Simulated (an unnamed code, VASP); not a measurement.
# GaP in two plane-wave programs

Aim: how closely do two programs agree when they are given the same cell, functional and k mesh? The cell is taken from a series of runs on this material, whose earlier steps may have relaxed, scaled, displaced or heated it; both programs get it as it stands.

Main program and level: unnamed code; plane waves, with VASP 6.6.1 beside it; PBE.

## Step 1: Set-up

The structure is tetragonal, space group I-4m2 (No. 119). Conventional cell: a = 3.872 Å, b = 3.872 Å, c = 5.617 Å, α = 90.00°, β = 90.00°, γ = 90.00°. P has 4 Ga at 2.39 Å nearest. Nearest to Ga lie 4 P at 2.39 Å. Farther neighbours are not listed.

Structure file:

```cif
data_structure
_symmetry_space_group_name_H-M 'P 1'
_symmetry_Int_Tables_number 1
_cell_length_a 3.9220
_cell_length_b 3.9220
_cell_length_c 3.8717
_cell_angle_alpha 60.423
_cell_angle_beta 60.423
_cell_angle_gamma 59.154
_cell_volume 42.10
loop_
_atom_site_label
_atom_site_type_symbol
_atom_site_fract_x
_atom_site_fract_y
_atom_site_fract_z
_atom_site_occupancy
P1 P 0.75000 0.75000 0.75000 1
Ga2 Ga 0.00000 0.00000 0.00000 1
```

## Step 2: VASP: zone-centre phonons, PBE

Second derivatives magnify differences that forces hide, and they need a tight electronic threshold.

Lines of VASP's logs that name or quote its potential files are left out.

Contents of INCAR:

```
SYSTEM = GaP
PREC = Accurate
ENCUT = 500
EDIFF = 1E-08
NELM = 120
ISMEAR = 0
SIGMA = 0.01
LREAL = .FALSE.
ALGO = Normal
GGA = PE
NBANDS = 15
LORBIT = 11
LWAVE = .FALSE.
LCHARG = .FALSE.
ISIF = 2
IBRION = 8
LEPSILON = .TRUE.
LASPH = .TRUE.
GGA_COMPAT = .FALSE.
EFERMI = MIDGAP
KPAR = 2
```

Contents of POSCAR:

```
GaP
1.0
    0.0000000000      2.7377146093      2.8083251344
    2.7377146093      0.0000000000      2.8083251344
    2.7377146093      2.7377146093      0.0000000000
P Ga
1 1
Direct
    0.7500000000      0.7500000000      0.7500000000
    0.0000000000      0.0000000000      0.0000000000
```

Contents of KPOINTS:

```
Automatic mesh
0
Gamma
12 12 12
0 0 0
```

PAW data sets: P and Ga_d (PBE family, release 64).

Launch:

```
mpirun -np 2 vasp_std
```

Numbers of over 12 decimals in the logs are rounded to 6 here.

Log:

```text
[banner, memory and clock lines left out]
running    2 mpi-ranks, on    1 nodes
 distrk:  each k-point on    1 cores,    2 groups
 distr:  one band on    1 cores,    1 groups

 POSCAR found type information on POSCAR P Ga
 POSCAR found :  2 types and       2 ions
 LDA part: xc-table for (Slater+PW92), standard interpolation
 POSCAR, INCAR and KPOINTS ok, starting setup
 FFT: planning ... GRIDC
 FFT: planning ... GRID_SOFT
 FFT: planning ... GRID
 WAVECAR not read
 entering main loop
       N       E                     dE             d eps       ncg     rms          rms(c)
DAV:   1     0.819761634573E+02    0.81976E+02   -0.89548E+03  4977   0.166E+03
DAV:   2    -0.295139520523E+01   -0.84928E+02   -0.80778E+02  5506   0.317E+02
DAV:   3    -0.926969900488E+01   -0.63183E+01   -0.62931E+01  6143   0.688E+01
DAV:   4    -0.937842530764E+01   -0.10873E+00   -0.10870E+00  6136   0.989E+00
DAV:   5    -0.938064609592E+01   -0.22208E-02   -0.22206E-02  6331   0.122E+00    0.407E+00
DAV:   6    -0.914593599616E+01    0.23471E+00   -0.39878E-01  7622   0.107E+01    0.267E+00
DAV:   7    -0.912196752824E+01    0.23968E-01   -0.91490E-02  6360   0.206E+00    0.108E+00
DAV:   8    -0.912230695106E+01   -0.33942E-03   -0.13145E-02  6124   0.146E+00    0.162E-01
DAV:   9    -0.912270721610E+01   -0.40027E-03   -0.13762E-03  6201   0.555E-01    0.874E-02
DAV:  10    -0.912277946993E+01   -0.72254E-04   -0.11371E-04  7568   0.108E-01    0.436E-02
DAV:  11    -0.912285410944E+01   -0.74640E-04   -0.10719E-04  5660   0.909E-02    0.561E-03
DAV:  12    -0.912285365299E+01    0.45644E-06   -0.33202E-06  6248   0.249E-02    0.245E-03
DAV:  13    -0.912285398294E+01   -0.32994E-06   -0.96303E-07  6074   0.868E-03    0.185E-03
DAV:  14    -0.912285400045E+01   -0.17512E-07   -0.39975E-08  6446   0.161E-03    0.148E-03
DAV:  15    -0.912285400245E+01   -0.19968E-08   -0.28971E-09  4524   0.423E-04
   1 F= -.91228540E+01 E0= -.91228540E+01  d E =0.000000E+00
 Linear response reoptimize wavefunctions to high precision
DAV:   1    -0.912285399637E+01    0.60782E-08   -0.18565E-09  5145   0.382E-04
DAV:   2    -0.912285399641E+01   -0.45475E-10   -0.25957E-10  3306   0.126E-04
 Linear response G [H, r] |phi>, progress :
  Direction:   1
       N       E                     dE             d eps       ncg     rms
RMM:   1    -0.391189157408E+02   -0.39119E+02    0.17872E+02  5699   0.226E+02
RMM:   2    -0.472624709657E+02   -0.81436E+01   -0.21433E+01 10245   0.338E+01
RMM:   3    -0.480989500999E+02   -0.83648E+00   -0.17550E+00 10184   0.821E+00
RMM:   4    -0.481441422221E+02   -0.45192E-01   -0.18529E-01 10651   0.224E+00
RMM:   5    -0.481388834892E+02    0.52587E-02    0.11116E-03 10719   0.598E-01
RMM:   6    -0.481402562554E+02   -0.13728E-02   -0.30683E-03 10857   0.201E-01
RMM:   8    -0.481400807289E+02   -0.80644E-04   -0.11857E-04 10988   0.301E-02
RMM:   9    -0.481400698306E+02    0.10898E-04    0.25028E-05 10896   0.133E-02
RMM:  10    -0.481400743769E+02   -0.45463E-05   -0.12465E-05 10816   0.620E-03
RMM:  11    -0.481400749108E+02   -0.53388E-06   -0.16061E-05  9689   0.330E-03
RMM:  12    -0.481400739104E+02    0.10004E-05   -0.57920E-06  8296   0.195E-03
RMM:  13    -0.481400750300E+02   -0.11196E-05   -0.16942E-05  6822   0.143E-03
RMM:  14    -0.481400734614E+02    0.15686E-05   -0.13270E-06  5805   0.114E-03
RMM:  15    -0.481400748213E+02   -0.13599E-05   -0.14524E-05  5292   0.106E-03
RMM:  16    -0.481400734973E+02    0.13240E-05   -0.25402E-06  5059   0.975E-04
RMM:  17    -0.481400747328E+02   -0.12355E-05   -0.14846E-05  4855   0.987E-04
RMM:  18    -0.481400736428E+02    0.10901E-05   -0.26803E-06  4632   0.934E-04
RMM:  19    -0.481400729326E+02    0.71019E-06    0.58339E-06  4417   0.947E-04
 Linear response G [H, r] |phi>, progress :
  Direction:   2
       N       E                     dE             d eps       ncg     rms
RMM:   1    -0.372572304757E+02   -0.37257E+02    0.17604E+02  5714   0.223E+02
RMM:   2    -0.430397363768E+02   -0.57825E+01   -0.19204E+01 10145   0.326E+01
RMM:   3    -0.439331071248E+02   -0.89337E+00   -0.16247E+00 10133   0.801E+00
RMM:   4    -0.439794177213E+02   -0.46311E-01   -0.17980E-01 10595   0.225E+00
RMM:   5    -0.439753836936E+02    0.40340E-02   -0.59312E-04 10691   0.607E-01
RMM:   6    -0.439767003748E+02   -0.13167E-02   -0.30288E-03 10863   0.205E-01
RMM:   7    -0.439764611249E+02    0.23925E-03    0.52451E-04 10879   0.762E-02
RMM:   8    -0.439765311535E+02   -0.70029E-04    0.32070E-05 10979   0.316E-02
RMM:   9    -0.439765481441E+02   -0.16991E-04   -0.90922E-05 10931   0.141E-02
RMM:  10    -0.439765427134E+02    0.54307E-05   -0.24752E-05 10796   0.677E-03
RMM:  11    -0.439765435016E+02   -0.78814E-06   -0.29277E-05  9769   0.348E-03
RMM:  12    -0.439765419795E+02    0.15221E-05   -0.13192E-05  8461   0.197E-03
RMM:  13    -0.439765428105E+02   -0.83100E-06   -0.20632E-05  6873   0.130E-03
[...]
RMM:  15    -0.123799027331E+01    0.30671E-06    0.74266E-08  9776   0.628E-05    0.124E-05
RMM:  16    -0.123799046224E+01   -0.18893E-06    0.49082E-08  8275   0.487E-05    0.120E-06
 change of polarisation eV/A/(eV/A) component  1 :     2.284     0.046     0.272
 dielectric tensor                  component  1 :    10.817     0.198     1.170
 Linear response to external field, progress :
  Direction:   2
[...]
RMM:  13    -0.126179427331E+01    0.64944E-06    0.26243E-08 10191   0.152E-04    0.140E-05
RMM:  14    -0.126179350828E+01    0.76503E-06   -0.29280E-08  7093   0.800E-05    0.122E-05
RMM:  15    -0.126179319095E+01    0.31733E-06   -0.70189E-10  5769   0.599E-05    0.158E-05
RMM:  16    -0.126179340882E+01   -0.21786E-06   -0.49452E-10  4768   0.470E-05    0.280E-06
 change of polarisation eV/A/(eV/A) component  3 :     0.859     0.175     2.329
 dielectric tensor                  component  3 :     3.693     0.751    11.011
 Linear response DOF=           4
 Linear response progress:
  Degree of freedom:   1/  4
       N       E                     dE             d eps       ncg     rms          rms(c)
RMM:   1    -0.509686270028E-01   -0.50969E-01    0.60851E-03 33013   0.170E+00
RMM:   2    -0.472577127526E-01    0.37109E-02   -0.56254E-03 26109   0.496E-01    0.114E-01
RMM:   3    -0.473501213843E-01   -0.92409E-04   -0.41447E-04 28841   0.156E-01    0.570E-02
RMM:   4    -0.476977386779E-01   -0.34762E-03   -0.61437E-05 28441   0.598E-02    0.112E-02
RMM:   5    -0.477343762847E-01   -0.36638E-04   -0.72502E-06 30264   0.210E-02    0.705E-03
RMM:   6    -0.477167912179E-01    0.17585E-04   -0.15029E-06 28303   0.793E-03    0.378E-03
RMM:   7    -0.477163721085E-01    0.41911E-06   -0.27412E-07 29765   0.315E-03    0.464E-04
RMM:   8    -0.477142648913E-01    0.21072E-05   -0.32142E-08 28944   0.983E-04    0.171E-04
RMM:   9    -0.477136965914E-01    0.56830E-06   -0.76100E-09 29615   0.343E-04    0.389E-05
RMM:  10    -0.477138237922E-01   -0.12720E-06   -0.10179E-09 29045   0.118E-04    0.688E-06
RMM:  11    -0.477138609521E-01   -0.37160E-07   -0.16099E-09 29160   0.511E-05    0.604E-06
RMM:  12    -0.477138514684E-01    0.94837E-08   -0.94607E-10 29807   0.223E-05    0.558E-07
 first order change of Fermi-energy   0.72651E-04
 force on displaced ion       1 direction 1 :  -9.087  -0.000   0.000
 Born effective charge ion    1 direction 1 :  -2.207   0.000   0.000
 Linear response progress:
  Degree of freedom:   2/  4
       N       E                     dE             d eps       ncg     rms          rms(c)
RMM:   1    -0.510536982234E-01   -0.51054E-01    0.83870E-03 18941   0.173E+00
RMM:   2    -0.474458800823E-01    0.36078E-02   -0.56760E-03 15356   0.490E-01    0.117E-01
RMM:   3    -0.475617994211E-01   -0.11592E-03   -0.41634E-04 16799   0.155E-01    0.585E-02
RMM:   4    -0.479287965859E-01   -0.36700E-03   -0.63544E-05 16648   0.604E-02    0.115E-02
RMM:   5    -0.479647383099E-01   -0.35942E-04   -0.76968E-06 17683   0.215E-02    0.700E-03
RMM:   6    -0.479464978695E-01    0.18240E-04   -0.14346E-06 16504   0.785E-03    0.402E-03
RMM:   7    -0.479454547002E-01    0.10432E-05   -0.25142E-07 17260   0.311E-03    0.212E-04
RMM:   8    -0.479433799452E-01    0.20748E-05   -0.27992E-08 17005   0.938E-04    0.181E-04
RMM:   9    -0.479429242432E-01    0.45570E-06   -0.37954E-09 17185   0.319E-04    0.346E-05
RMM:  10    -0.479430214205E-01   -0.97177E-07   -0.58176E-10 17067   0.113E-04    0.559E-06
RMM:  11    -0.479430377566E-01   -0.16336E-07   -0.94183E-10 17231   0.463E-05    0.599E-06
RMM:  12    -0.479430414440E-01   -0.36875E-08   -0.35770E-10 17165   0.212E-05    0.771E-07
 first order change of Fermi-energy  -0.14438E+01
 force on displaced ion       1 direction 3 :   0.000   0.000  -9.099
 Born effective charge ion    1 direction 3 :   0.000   0.000  -2.323
 Linear response progress:
  Degree of freedom:   3/  4
       N       E                     dE             d eps       ncg     rms          rms(c)
RMM:   1    -0.163986239731E+00   -0.16399E+00    0.82536E-02 18009   0.807E+00
RMM:   2    -0.162712205628E+00    0.12740E-02   -0.25862E-02 27774   0.139E+00    0.504E-02
RMM:   3    -0.163001000339E+00   -0.28879E-03   -0.36826E-03 29024   0.416E-01    0.374E-02
RMM:   4    -0.162808817272E+00    0.19218E-03   -0.15244E-03 30380   0.175E-01    0.136E-02
RMM:   5    -0.162780637072E+00    0.28180E-04   -0.49479E-05 30670   0.454E-02    0.527E-03
RMM:   6    -0.162788712162E+00   -0.80751E-05   -0.62621E-06 29515   0.171E-02    0.806E-04
RMM:   7    -0.162793558021E+00   -0.48459E-05   -0.17152E-06 30225   0.701E-03    0.164E-04
RMM:   8    -0.162793747532E+00   -0.18951E-06   -0.74488E-07 30550   0.291E-03    0.618E-05
RMM:   9    -0.162793844551E+00   -0.97019E-07   -0.25946E-07 29852   0.120E-03    0.169E-05
RMM:  10    -0.162793798235E+00    0.46316E-07   -0.14393E-07 30826   0.545E-04    0.102E-05
RMM:  11    -0.162793838439E+00   -0.40204E-07   -0.87974E-09 29630   0.246E-04    0.463E-06
RMM:  12    -0.162793820759E+00    0.17679E-07   -0.18469E-10 30788   0.120E-04    0.243E-06
RMM:  13    -0.162793815598E+00    0.51616E-08    0.30453E-09 30753   0.605E-05    0.188E-06
 first order change of Fermi-energy  -0.31167E-04
 force on displaced ion       2 direction 1 :  -9.094   0.000  -0.000
 Born effective charge ion    2 direction 1 :   2.194   0.000   0.000
 Linear response progress:
  Degree of freedom:   4/  4
       N       E                     dE             d eps       ncg     rms          rms(c)
RMM:   1    -0.164315365573E+00   -0.16432E+00    0.65732E-02 10589   0.793E+00
RMM:   2    -0.163014928092E+00    0.13004E-02   -0.26316E-02 16054   0.136E+00    0.511E-02
RMM:   3    -0.163168554248E+00   -0.15363E-03   -0.34411E-03 16916   0.408E-01    0.393E-02
RMM:   4    -0.162972656081E+00    0.19590E-03   -0.99230E-04 17622   0.160E-01    0.133E-02
RMM:   5    -0.162966502034E+00    0.61540E-05   -0.42086E-05 17802   0.430E-02    0.469E-03
RMM:   6    -0.162974047159E+00   -0.75451E-05   -0.62565E-06 17194   0.160E-02    0.861E-04
RMM:   7    -0.162979926842E+00   -0.58797E-05   -0.14148E-06 17555   0.656E-03    0.148E-04
RMM:   8    -0.162979511824E+00    0.41502E-06   -0.98311E-07 17517   0.268E-03    0.553E-05
RMM:   9    -0.162979065451E+00    0.44637E-06   -0.35976E-07 17605   0.114E-03    0.193E-05
RMM:  10    -0.162979161362E+00   -0.95911E-07   -0.15917E-08 17588   0.505E-04    0.747E-06
RMM:  11    -0.162979183705E+00   -0.22343E-07   -0.47790E-08 17771   0.231E-04    0.363E-06
RMM:  12    -0.162979162045E+00    0.21660E-07   -0.13764E-08 17949   0.111E-04    0.279E-06
RMM:  13    -0.162979164078E+00   -0.20332E-08   -0.98373E-09 17638   0.548E-05    0.977E-07
 first order change of Fermi-energy   0.14446E+01
 force on displaced ion       2 direction 3 :   0.000   0.000  -9.108
 Born effective charge ion    2 direction 3 :   0.000   0.000   2.312
 Born effective charges drift removed
 Linear response finished
```

Parts of OUTCAR (step 2):

```text
ion  position               nearest neighbor table
   1  0.750  0.750  0.750-   2 2.39   2 2.39   2 2.39   2 2.39
   2  0.000  0.000  0.000-   1 2.39   1 2.39   1 2.39   1 2.39

  LATTYP: Found a body centered tetragonal cell.
 ALAT       =     3.8717131304
 C/A-ratio  =     1.4506886434

 Subroutine GETGRP returns: Found  8 space group operations
 (whereof  8 operations were pure point group operations)

The static configuration has the point symmetry D_2d.

 Found    163 irreducible k-points:

   k-points           NKPTS =    163   k-points in BZ     NKDIM =    163   number of bands    NBANDS=     15

   dimension x,y,z NGX =    30 NGY =   30 NGZ =   28
   dimension x,y,z NGXF=    60 NGYF=   60 NGZF=   56

   ENCUT  =  500.0 eV  36.75 Ry    6.06 a.u.   7.15  7.15  7.06*2*pi/ulx,y,z

   NELECT =      18.0000    total number of electrons

 k-points in reciprocal lattice and weights: Automatic mesh
   0.00000000  0.00000000  0.00000000       0.001
   0.08333333  0.00000000  0.00000000       0.005
   0.16666667  0.00000000  0.00000000       0.005
   0.25000000  0.00000000  0.00000000       0.005
   0.33333333  0.00000000  0.00000000       0.005
   0.41666667  0.00000000  0.00000000       0.005
   0.50000000  0.00000000  0.00000000       0.002
   0.08333333  0.08333333  0.00000000       0.001
   0.16666667  0.08333333  0.00000000       0.005
[...]
-0.33333333  0.16666667  0.50000000       0.002
  -0.25000000  0.25000000  0.50000000       0.001

 average (electrostatic) potential at core
       1 -83.7737       2 -65.7372

  Total       -0.0081870     -0.0081870     -0.5157488      0.0000000      0.0000000      0.0000000
  in kB       -0.3115875     -0.3115875    -19.6288599      0.0000000      0.0000000      0.0000000
  external PRESSURE =      -6.7506783 kB  Pullay stress =       0.0000000 kB

  energy-cutoff  :      500.00
  volume of cell :       42.10
      direct lattice vectors                 reciprocal lattice vectors
     0.000000000  2.737714609  2.808325134    -0.182634084  0.182634084  0.178042063
     2.737714609  0.000000000  2.808325134     0.182634084 -0.182634084  0.178042063
     2.737714609  2.737714609  0.000000000     0.182634084  0.182634084 -0.178042063

 POSITION                                       TOTAL-FORCE (eV/Angst)
 -----------------------------------------------------------------------------------
      4.10657      4.10657      4.21249        -0.000000     -0.000000      0.000000
      0.00000      0.00000      0.00000         0.000000      0.000000     -0.000000
 -----------------------------------------------------------------------------------
    total drift:                               -0.000003     -0.000003     -0.000004

 MACROSCOPIC STATIC DIELECTRIC TENSOR (including local field effects in DFT)
 ------------------------------------------------------
          10.816808    -0.000000     0.000000
           0.000000    10.816808     0.000000
           0.000000    -0.000000    11.011217
 ------------------------------------------------------

 PIEZOELECTRIC TENSOR (including local field effects)  for field in x, y, z        (C/m^2)
          XX          YY          ZZ          XY          YZ          ZX
  --------------------------------------------------------------------------------
  x    -0.00000     0.00000     0.00000     0.00000     0.82613     0.00000
  y     0.00000    -0.00000     0.00000     0.00000     0.00000     0.82613
  z     0.00000     0.00000     0.00000     0.79196     0.00000     0.00000

 BORN EFFECTIVE CHARGES (including local field effects) (in |e|, cummulative output)
 ---------------------------------------------------------------------------------
 ion    1
    1    -2.20221     0.00000     0.00000
    2     0.00000    -2.20221     0.00000
    3     0.00000     0.00000    -2.31780
 ion    2
    1     2.20221     0.00000    -0.00000
    2     0.00000     2.20221    -0.00000
    3     0.00000     0.00000     2.31780

 Eigenvectors and eigenvalues of the dynamical matrix
 ----------------------------------------------------

   1 f  =   10.184456 THz    63.990825 2PiTHz  339.716888 cm-1    42.119507 meV
             X         Y         Z           dx          dy          dz
      4.106572  4.106572  4.212488     0.000000    0.000000    0.831975
      0.000000  0.000000  0.000000     0.000000    0.000000   -0.554813

   2 f  =   10.177538 THz    63.947355 2PiTHz  339.486114 cm-1    42.090895 meV
             X         Y         Z           dx          dy          dz
      4.106572  4.106572  4.212488     0.832016    0.000000    0.000000
      0.000000  0.000000  0.000000    -0.554752    0.000000    0.000000

   3 f  =   10.177538 THz    63.947355 2PiTHz  339.486114 cm-1    42.090895 meV
             X         Y         Z           dx          dy          dz
      4.106572  4.106572  4.212488     0.000000    0.832016    0.000000
      0.000000  0.000000  0.000000     0.000000   -0.554752    0.000000

   4 f/i=    0.001697 THz     0.010662 2PiTHz    0.056603 cm-1     0.007018 meV
             X         Y         Z           dx          dy          dz
      4.106572  4.106572  4.212488    -0.554752    0.000000    0.000000
      0.000000  0.000000  0.000000    -0.832016    0.000000    0.000000

   5 f/i=    0.001697 THz     0.010662 2PiTHz    0.056603 cm-1     0.007018 meV
             X         Y         Z           dx          dy          dz
      4.106572  4.106572  4.212488     0.000000   -0.554752    0.000000
      0.000000  0.000000  0.000000     0.000000   -0.832016    0.000000

   6 f/i=    0.002443 THz     0.015349 2PiTHz    0.081485 cm-1     0.010103 meV
             X         Y         Z           dx          dy          dz
      4.106572  4.106572  4.212488     0.000000    0.000000   -0.554813
      0.000000  0.000000  0.000000     0.000000    0.000000   -0.831975

 MACROSCOPIC STATIC DIELECTRIC TENSOR IONIC CONTRIBUTION
 ------------------------------------------------------
           2.293138    -0.000000    -0.000000
          -0.000000     2.293138     0.000000
          -0.000000     0.000000     2.536556
 ------------------------------------------------------

 ELASTIC MODULI CONTR FROM IONIC RELAXATION (kBar)
 Direction    XX          YY          ZZ          XY          YZ          ZX
 --------------------------------------------------------------------------------
 XX           0.0000      0.0000      0.0000      0.0000      0.0000      0.0000
 YY           0.0000      0.0000      0.0000      0.0000      0.0000      0.0000
 ZZ           0.0000      0.0000      0.0000      0.0000      0.0000      0.0000
 XY           0.0000      0.0000      0.0000   -149.2213      0.0000     -0.0000
 YZ           0.0000      0.0000      0.0000      0.0000   -155.6048      0.0000
 ZX           0.0000      0.0000      0.0000     -0.0000      0.0000   -138.1637
 --------------------------------------------------------------------------------

 PIEZOELECTRIC TENSOR IONIC CONTR  for field in x, y, z        (C/m^2)
          XX          YY          ZZ          XY          YZ          ZX
  --------------------------------------------------------------------------------
  x     0.00000     0.00000     0.00000     0.00000    -0.56208     0.00000
  y     0.00000     0.00000     0.00000    -0.00000     0.00000    -0.52964
  z     0.00000     0.00000     0.00000    -0.57891     0.00000    -0.00000
```

The dielectric response converges more slowly with the mesh than energies do, so tensor and charges may still move on a finer one.

[end of part 1 of 2]

[Lines on the potential files, build, host, timing and source positions are cut from VASP's logs without a mark.]

[Logs are printed without paths, hosts, clocks, repeated set-up lines and the standing remarks that a program may print on its own settings, such as how far it seeks lower states.]

[Hosts, paths, dates, database ids (printed as entryN), source tags and the programs' standing remarks are cut or masked in the printed files.]

[VASP runs that did not converge can be left out without a line of their own.]
